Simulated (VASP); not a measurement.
# YBRh3 (P1) in VASP: further runs, part 2 of 2

VASP 6.6.1. Earlier steps stand in the parts before.

## Step 4: Single point, PBEsol

This run uses another cell than the first one, of 14.51 Å³/atom, 1.005 times its volume.

Contents of INCAR:

```
SYSTEM = YBRh3
PREC = Accurate
ENCUT = 520
EDIFF = 1E-6
ISMEAR = 0
SIGMA = 0.1
LREAL = .False.
LASPH = .True.
NELM = 100
ALGO = Normal
ISIF = 2
LWAVE = .False.
LCHARG = .False.
GGA = PS
NBANDS = 38
```

Contents of KPOINTS:

```
regular mesh
0
Gamma
  4 4 4
  0 0 0
```

Contents of POSCAR:

```
YBRh3
1.0
    4.1710286317      0.0000000000      0.0000000000
    0.0000000000      4.1710286317      0.0000000000
    0.0000000000      0.0000000000      4.1710286317
Y B Rh
1 1 3
Direct
    0.0038100000      0.9972500000      0.9890200000
    0.5076800000      0.4881100000      0.4596300000
    0.0200600000      0.4765300000      0.4618400000
    0.4963100000      0.9776800000      0.5141600000
    0.5208700000      0.5158400000      0.9844900000
```

Potentials or basis: VASP PAW PBE potentials, release 64 (Y_sv, B, Rh_pv).

Command:

```
$ cat potpaw_PBE.64/Y_sv/POTCAR potpaw_PBE.64/B/POTCAR potpaw_PBE.64/Rh_pv/POTCAR > POTCAR
$ mpirun -np 1 vasp_std > vasp.out
```

OUTCAR:

```text
SYSTEM = YBRh3
   PREC = Accurate
   ENCUT = 520
   EDIFF = 1E-6
   ISMEAR = 0
   LREAL = .False.
   LASPH = .True.
   NELM = 100
   ISIF = 2
   GGA = PS

 ion  position               nearest neighbor table
   1  0.004  0.997  0.989-   3 2.81   5 2.84   4 2.85   4 2.90   3 2.93   5 2.95   5 2.96   3 2.97
                             4 3.00   4 3.05   5 3.05   3 3.09
   2  0.508  0.488  0.460-   5 1.99   3 2.03   4 2.06   3 2.14   4 2.14   5 2.19
   3  0.020  0.477  0.462-   2 2.03   2 2.14   1 2.81   4 2.88   5 2.89   5 2.89   4 2.89   1 2.93
[... 1194 lines left out ...]
  -------------------------------------------------------------------------------------
  Total       -0.8400152     -0.8481098     -0.0756646      0.0610260     -0.3227644     -0.0510723
  in kB      -18.5467660    -18.7254874     -1.6706055      1.3473983     -7.1263416     -1.1276297
  external PRESSURE =     -12.9809530 kB  Pullay stress =       0.0000000 kB

 VOLUME and BASIS-vectors are now :
 -----------------------------------------------------------------------------
  energy-cutoff  :      520.00
  volume of cell :       72.57
      direct lattice vectors                 reciprocal lattice vectors
     4.171028632  0.000000000  0.000000000     0.239749014  0.000000000  0.000000000
     0.000000000  4.171028632  0.000000000     0.000000000  0.239749014  0.000000000
     0.000000000  0.000000000  4.171028632     0.000000000  0.000000000  0.239749014

 POSITION                                       TOTAL-FORCE (eV/Angst)
 -----------------------------------------------------------------------------------
      0.01589      4.15956      4.12523         0.162730     -0.078780     -0.070532
      2.11755      2.03592      1.91713         0.554956     -0.512524      1.016789
      0.08367      1.98762      1.92635        -0.852913      0.526042      0.991441
      2.07012      4.07793      2.14458         0.474953      0.967107     -0.908119
      2.17256      2.15158      4.10634        -0.339726     -0.901846     -1.029579
 -----------------------------------------------------------------------------------
    total drift:                               -0.000293     -0.000044      0.000433

  FREE ENERGIE OF THE ION-ELECTRON SYSTEM (eV)
  ---------------------------------------------------
  free  energy   TOTEN  =       -41.9335482848 eV

  energy  without entropy=      -41.9216282300  energy(sigma->0) =      -41.92758826
```

OSZICAR:

```text
N       E                     dE             d eps       ncg     rms          rms(c)
DAV:   1     0.641399034190E+03    0.64140E+03   -0.35107E+04  2744   0.169E+03
DAV:   2    -0.192302533181E+02   -0.66063E+03   -0.64221E+03  2910   0.510E+02
DAV:   3    -0.440570714222E+02   -0.24827E+02   -0.24305E+02  3276   0.982E+01
DAV:   4    -0.449880906634E+02   -0.93102E+00   -0.92607E+00  3930   0.139E+01
DAV:   5    -0.449986923108E+02   -0.10602E-01   -0.10600E-01  3162   0.152E+00    0.455E+01
DAV:   6    -0.424103088330E+02    0.25884E+01   -0.14433E+01  3020   0.239E+01    0.182E+01
DAV:   7    -0.421000857958E+02    0.31022E+00   -0.36836E+00  3046   0.124E+01    0.177E+01
DAV:   8    -0.419381545100E+02    0.16193E+00   -0.89319E-01  3384   0.604E+00    0.451E+00
DAV:   9    -0.419536195541E+02   -0.15465E-01   -0.16579E-01  3060   0.421E+00    0.123E+00
DAV:  10    -0.419357508192E+02    0.17869E-01   -0.11375E-01  3018   0.332E+00    0.514E-01
DAV:  11    -0.419335598257E+02    0.21910E-02   -0.93907E-03  3220   0.976E-01    0.167E-01
DAV:  12    -0.419336073415E+02   -0.47516E-04   -0.99833E-04  3370   0.343E-01    0.981E-02
DAV:  13    -0.419335566648E+02    0.50677E-04   -0.31557E-04  2960   0.208E-01    0.737E-02
DAV:  14    -0.419335481675E+02    0.84973E-05   -0.38178E-05  3186   0.669E-02    0.150E-02
DAV:  15    -0.419335482848E+02   -0.11729E-06   -0.30510E-06  2692   0.136E-02
   1 F= -.41933548E+02 E0= -.41927588E+02  d E =-.119201E-01
```

stdout:

```text
POSCAR found type information on POSCAR Y B Rh
 POSCAR found :  3 types and       5 ions
 scaLAPACK will be used
 -----------------------------------------------------------------------------
|                                                                             |
|                                                                             |
|     You enforced a specific xc type in the INCAR file but a different       |
|     I HOPE YOU KNOW WHAT YOU ARE DOING!                                     |
|                                                                             |
 -----------------------------------------------------------------------------

 LDA part: xc-table for (Slater+PW92), standard interpolation
 POSCAR, INCAR and KPOINTS ok, starting setup
 FFT: planning ... GRIDC
 FFT: planning ... GRID_SOFT
 FFT: planning ... GRID
 WAVECAR not read
 entering main loop
```

Wall time 33 s (1 thread of Intel Xeon 6975P-C (Granite Rapids), shared host); peak memory 0.24 GiB.

What came out:

```yaml
Free_energy: -41.9335 eV
Pressure: -1.3 GPa
Largest_force: 1.410 eV/Å
Band_gap_on_the_k_mesh: none (metal or under the smearing width)
```

Forces in eV/Å, atoms in the order of the input:
```
Y    0.163 -0.079 -0.071
B    0.555 -0.513  1.017
Rh  -0.853  0.526  0.991
Rh   0.475  0.967 -0.908
Rh  -0.340 -0.902 -1.030
```

Levels at points of the mesh, in eV from the Fermi level:
| k point | band 27 | band 28 | band 29 | band 30 | band 31 | band 32 | band 33 | band 34 |
| --- | --- | --- | --- | --- | --- | --- | --- | --- |
| (0.00, 0.00, 0.00) | -0.42 | -0.26 | 0.19 | 0.32 | 0.37 | 0.67 | 3.74 | 3.80 |
| (0.50, 0.00, 0.00) | -1.16 | -1.05 | -0.62 | 0.20 | 1.88 | 1.94 | 3.24 | 3.89 |
| (0.00, 0.50, 0.00) | -1.18 | -1.11 | -0.74 | 0.26 | 1.73 | 1.89 | 3.23 | 3.69 |
| (0.00, 0.00, 0.50) | -1.19 | -1.13 | -0.75 | 0.27 | 1.90 | 1.92 | 3.24 | 3.79 |
| (0.50, 0.50, 0.00) | -1.32 | -1.11 | -1.06 | -0.33 | 1.48 | 1.53 | 3.06 | 3.26 |
| (0.00, 0.50, 0.50) | -1.37 | -1.00 | -0.86 | -0.48 | 1.42 | 1.52 | 3.08 | 3.18 |
| (0.50, 0.00, 0.50) | -1.38 | -1.01 | -0.97 | -0.40 | 1.49 | 1.54 | 3.05 | 3.22 |
| (0.50, 0.50, 0.50) | 0.05 | 0.08 | 0.12 | 1.50 | 1.54 | 1.60 | 2.18 | 2.24 |

Caveat: the k mesh is coarse (spacing up to 0.38 Å⁻¹), so the values aren't converged; the PAW data sets were made with another functional, which shifts forces and pressure a little.
